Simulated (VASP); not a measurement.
# TePdSe (P3m1) in VASP: a series of runs

Runs on TePdSe. Level: PBEsol. Tasks: single point.

Program: VASP 6.6.1. These are calculated values, not measurements. Logs are shortened: lines on timing, memory, paths and dates and some standing lists are left out, and cuts for length are marked.

**1. The cell of the first run**

Symmetry: P3m1, No. 156, trigonal system. The conventional cell has a = 3.901 Å, b = 3.901 Å, c = 4.995 Å, α = 90.00°, β = 90.00°, γ = 120.00°. Te (site symmetry 3m) has 3 Pd at 2.65 Å and 6 Se at 3.25 to 3.48 Å within 3.5 Å. Pd (site symmetry 3m) has 3 Se at 2.58 Å and 3 Te at 2.65 Å within 3.4 Å. Within 3.5 Å of Se (site symmetry 3m) lie 3 Pd at 2.58 Å and 6 Te at 3.25 to 3.48 Å.

**2. Single point, PBEsol**

INCAR reads:

```
  PREC = Accurate
  ENCUT = 500
  EDIFF = 1E-6
  ISMEAR = 0
  SIGMA = 0.1
  LREAL = F
  LASPH = T
  NELM = 120
  ALGO = Normal
  ISIF = 2
  LWAVE = F
  LCHARG = T
  GGA = PS
  LELF = T
  LVHAR = T
  NBANDS = 18
  GGA_COMPAT = F
```

KPOINTS reads:

```
Automatic mesh
0
Gamma
  9 9 6
```

POSCAR reads:

```
TePdSe
1.0
    3.9010825346      0.0000000000      0.0000000000
   -1.9505412673      3.3784370303      0.0000000000
    0.0000000000      0.0000000000      4.9951420166
Te Pd Se
1 1 1
Direct
    0.0000000000      0.0000000000      0.7305490000
    0.3333333333      0.6666666667      0.0089110000
    0.6666666667      0.3333333333      0.2605410000
```

Potentials or basis: VASP PAW PBE potentials, release 64 (Te, Pd, Se).

Command:

```console
> cat potpaw_PBE.64/Te/POTCAR potpaw_PBE.64/Pd/POTCAR potpaw_PBE.64/Se/POTCAR > POTCAR
> mpirun -np 1 vasp_std > vasp.out
```

OUTCAR:

```text
PREC = Accurate
   ENCUT = 500
   EDIFF = 1E-6
   ISMEAR = 0
   LREAL = F
   LASPH = T
   NELM = 120
   ISIF = 2
   GGA = PS

 ion  position               nearest neighbor table
   1  0.000  0.000  0.731-   2 2.65   2 2.65   2 2.65
   2  0.333  0.667  0.009-   3 2.58   3 2.58   3 2.58   1 2.65   1 2.65   1 2.65
   3  0.667  0.333  0.261-   2 2.58   2 2.58   2 2.58

  LATTYP: Found a hexagonal cell.
 ALAT       =     3.9010825346
 C/A-ratio  =     1.2804502269

  Lattice vectors:

 A1 = (   3.9010825346,   0.0000000000,   0.0000000000)
 A2 = (  -1.9505412673,   3.3784370303,   0.0000000000)
 A3 = (   0.0000000000,   0.0000000000,   4.9951420166)

Analysis of symmetry for initial positions (statically):
=====================================================================
 Subroutine PRICEL returns:
 Original cell was already a primitive cell.

 Routine SETGRP: Setting up the symmetry group for a
 hexagonal supercell.

 Subroutine GETGRP returns: Found  6 space group operations
 (whereof  6 operations were pure point group operations)
 out of a pool of 24 trial point group operations.

The static configuration has the point symmetry C_3v.

Analysis of symmetry for dynamics (positions and initial velocities):
=====================================================================
 Subroutine PRICEL returns:
 Original cell was already a primitive cell.

 Routine SETGRP: Setting up the symmetry group for a
 hexagonal supercell.

 Subroutine GETGRP returns: Found  6 space group operations
 (whereof  6 operations were pure point group operations)
 out of a pool of 24 trial point group operations.

The dynamic configuration has the point symmetry C_3v.

 Subroutine INISYM returns: Found  6 space group operations
 (whereof  6 operations are pure point group operations),
 and found     1 'primitive' translations

----------------------------------------------------------------------------------------

                                     Primitive cell

  volume of cell :      65.8338

  direct lattice vectors                    reciprocal lattice vectors
     3.901082535  0.000000000  0.000000000     0.256339104  0.147997431  0.000000000
    -1.950541267  3.378437030  0.000000000     0.000000000  0.295994861  0.000000000
     0.000000000  0.000000000  4.995142017     0.000000000  0.000000000  0.200194508

  length of vectors
[... 83 lines left out ...]
   NELM   =    120;   NELMIN=  2; NELMDL= -5     # of ELM steps
   EDIFF  = 0.1E-05   stopping-criterion for ELM
   LREAL  =      F    real-space projection
   EDIFFG = 0.1E-04   stopping-criterion for IOM
   NSW    =      0    number of steps for IOM
   IBRION =     -1    ionic relax: 0-MD 1-quasi-New 2-CG
   NFREE  =      0    steps in history (QN), initial steepest desc. (CG)
   ISIF   =      2    stress and relaxation
   ISYM   =      2    0-nonsym 1-usesym 2-fastsym
   POTIM  = 0.5000    time-step for ionic-motion
   TEBEG  =    0.0;   TEEND  =   0.0 temperature during run
   PSTRESS=    0.0 pullay stress
   NELECT =      22.0000    total number of electrons
   NUPDOWN=      -1.0000    fix difference up-down
   EMIN   =  10.00;   EMAX   =-10.00  energy-range for DOS
   EFERMI =   0.00;   METHOD = LEGACY
   ISMEAR =     0;   SIGMA  =   0.10  broadening in eV -4-tet -1-fermi 0-gaus
   EFERMI_NEDOS =   21; number of points for ismear=-14 and -15
   IALGO  =     38    algorithm
   IMIX   =      4    mixing-type and parameters
     AMIX     =   0.40;   BMIX     =  1.00
     AMIX_MAG =   1.60;   BMIX_MAG =  1.00
  volume/ion in A,a.u.               =      21.94       148.09
  Fermi-wavevector in a.u.,A,eV,Ry     =   1.136055  2.146833 17.559972  1.290622
  Thomas-Fermi vector in A             =   2.272760
   LORBIT       =      0    0 simple, 1 ext, 2 COOP (PROOUT), +10 PAW based schemes
   GGA     = PS    functional components
   LHFCALC =     F    Hartree Fock is set to
   AEXX    =    0.0000 exact exchange contribution
   IVDW    =     0    specifies the selected vdW correction
   LEPSILON=     F    determine dielectric tensor
   LRPA    =     F    only Hartree local field effects (RPA)
 non-spin polarized calculation
 Gauss-broadening in eV      SIGMA  =   0.10
  energy-cutoff  :      500.00
  volume of cell :       65.83
 maximum number of plane-waves:      1689
   NGX = 15   NGY = 15   NGZ = 19

 number of electron      22.0000000 magnetization

 Free energy of the ion-electron system (eV)
  ---------------------------------------------------
  ext. energy  EPLUGINS =         0.00000000
  ---------------------------------------------------
  free energy    TOTEN  =       -14.41108469 eV

  energy without entropy =      -14.40778310  energy(sigma->0) =      -14.40943390

 E-fermi :   7.1621     XC(G=0): -10.7816

 val. band max:        7.0898597718   @ k =   0.1111   0.0000   0.5000
 cond. band min:       7.2309517706   @ k =  -0.1111   0.3333   0.3333
 fundamental gap:      0.1410919988
 Fermi energy:         7.1621109304

 k-point     1 :       0.0000    0.0000    0.0000
  band No.  band energies     occupation
      1      -7.2017      2.00000
      2      -3.9003      2.00000
      3       0.9458      2.00000
      4       1.9569      2.00000
      5       1.9569      2.00000
      6       3.7902      2.00000
[... 481 lines left out ...]
      5       2.4753      2.00000
      6       2.9690      2.00000
[... 10 lines left out ...]
     17      15.0012      0.00000
     18      16.2800      0.00000

 [... further k-points ...]

------------------------ aborting loop because EDIFF is reached ----------------------------------------

  FORCE on cell =-STRESS in cart. coord.  units (eV):
  Direction    XX          YY          ZZ          XY          YZ          ZX
  --------------------------------------------------------------------------------------
  -------------------------------------------------------------------------------------
  Total       -0.2841080     -0.2841080     -0.7868880     -0.0000000      0.0000000      0.0000000
  in kB       -6.9142516     -6.9142534    -19.1502601     -0.0000000      0.0000000      0.0000000
  external PRESSURE =     -10.9929217 kB  Pullay stress =       0.0000000 kB

 VOLUME and BASIS-vectors are now :
 -----------------------------------------------------------------------------
  energy-cutoff  :      500.00
  volume of cell :       65.83
      direct lattice vectors                 reciprocal lattice vectors
     3.901082535  0.000000000  0.000000000     0.256339104  0.147997431  0.000000000
    -1.950541267  3.378437030  0.000000000     0.000000000  0.295994861  0.000000000
     0.000000000  0.000000000  4.995142017     0.000000000  0.000000000  0.200194508

 POSITION                                       TOTAL-FORCE (eV/Angst)
 -----------------------------------------------------------------------------------
      0.00000      0.00000      3.64920        -0.000000      0.000000     -0.134951
     -0.00000      2.25229      0.04451         0.000000      0.000000      0.128838
      1.95054      1.12615      1.30144         0.000000      0.000000      0.006113
 -----------------------------------------------------------------------------------
    total drift:                                0.000000     -0.000002     -0.000197

  FREE ENERGIE OF THE ION-ELECTRON SYSTEM (eV)
  ---------------------------------------------------
  free  energy   TOTEN  =       -14.4110846934 eV

  energy  without entropy=      -14.4077830973  energy(sigma->0) =      -14.40943390
```

stdout:

```text
POSCAR found type information on POSCAR TePdSe
 POSCAR found :  3 types and       3 ions
 scaLAPACK will be used
 -----------------------------------------------------------------------------
|                                                                             |
|                                                                             |
|     You enforced a specific xc type in the INCAR file but a different       |
|     I HOPE YOU KNOW WHAT YOU ARE DOING!                                     |
|                                                                             |
 -----------------------------------------------------------------------------

 LDA part: xc-table for (Slater+PW92), standard interpolation
 POSCAR, INCAR and KPOINTS ok, starting setup
 FFT: planning ... GRIDC
 FFT: planning ... GRID_SOFT
 FFT: planning ... GRID
 WAVECAR not read
 entering main loop
```

Run time: 45 s. Hardware: 1 thread of Intel Xeon (Emerald Rapids), shared host; peak memory 0.23 GiB.

Results:

* Free energy: -14.4111 eV
* Pressure: -1.1 GPa
* Largest force: 0.135 eV/Å
* Band gap on the k mesh: zero (bands 11 and 12 overlap by 1.54 eV)

Forces on the atoms (eV/Å):
```
Te   0.000  0.000 -0.135
Pd   0.000  0.000  0.129
Se   0.000  0.000  0.006
```

Stress tensor (GPa, compression positive):
```
-0.69  0.00  0.00
 0.00 -0.69  0.00
 0.00  0.00 -1.92
```

Caveat: the PAW data sets were made with another functional, which shifts forces and pressure a little; spin-orbit coupling is left out, which moves the levels of the heavy elements.

**3. Single point, PBEsol**

This run uses another cell than the first one, of 21.27 Å³/atom.

INCAR reads:

```
SYSTEM = TePdSe
  PREC = Accurate
  ENCUT = 500
  EDIFF = 1E-6
  ISMEAR = 0
  SIGMA = 0.1
  LREAL = .FALSE.
  LASPH = .TRUE.
  NELM = 120
  ALGO = Normal
  ISIF = 2
  LWAVE = .FALSE.
  LCHARG = .FALSE.
  GGA = PS
  NBANDS = 18
  GGA_COMPAT = .FALSE.
```

KPOINTS reads:

```
regular mesh
0
G
  9 9 6
  0 0 0
```

POSCAR reads:

```
TePdSe
1.0
    3.8608623242      0.0000000000      0.0000000000
   -1.9304311621      3.3436053017      0.0000000000
    0.0000000000      0.0000000000      4.9436420390
Te Pd Se
1 1 1
Direct
    0.0000000000      0.0000000000      0.7305490000
    0.3333333333      0.6666666667      0.0089110000
    0.6666666667      0.3333333333      0.2605410000
```

Potentials or basis: VASP PAW PBE potentials, release 64 (Te, Pd, Se).

Command:

```console
> cat potpaw_PBE.64/Te/POTCAR potpaw_PBE.64/Pd/POTCAR potpaw_PBE.64/Se/POTCAR > POTCAR
> mpirun -np 1 vasp_std > vasp.out
```

It took 54 s on 1 thread of Intel Xeon 8481C, shared host; peak memory 0.23 GiB.

The run converged. Its results:

- Free energy: -14.4049 eV
- Pressure: 2.3 GPa
- Largest force: 0.418 eV/Å
- Band gap on the k mesh: zero (bands 11 and 12 overlap by 1.58 eV)

Forces in eV/Å, atoms in the order of the input:
```
Te   0.000  0.000 -0.418
Pd   0.000  0.000  0.199
Se   0.000  0.000  0.220
```

Stress tensor (GPa, compression positive):
```
2.94 0.00 0.00
0.00 2.94 0.00
0.00 0.00 0.90
```

Levels at points of the mesh, in eV from the Fermi level:
| k point | band 8 | band 9 | band 10 | band 11 | band 12 | band 13 | band 14 | band 15 |
| --- | --- | --- | --- | --- | --- | --- | --- | --- |
| (0.00, 0.00, 0.00) | -2.33 | -0.32 | -0.32 | 1.02 | 1.02 | 1.66 | 3.18 | 5.58 |
| (0.00, 0.00, 0.50) | -2.34 | -1.06 | -1.06 | -0.96 | 2.18 | 2.18 | 5.11 | 6.27 |

Caveat: the PAW data sets were made with another functional, which shifts forces and pressure a little; spin-orbit coupling is left out, which moves the levels of the heavy elements.

The gap in the log of VASP goes by the Fermi energy; the results here count the filled bands.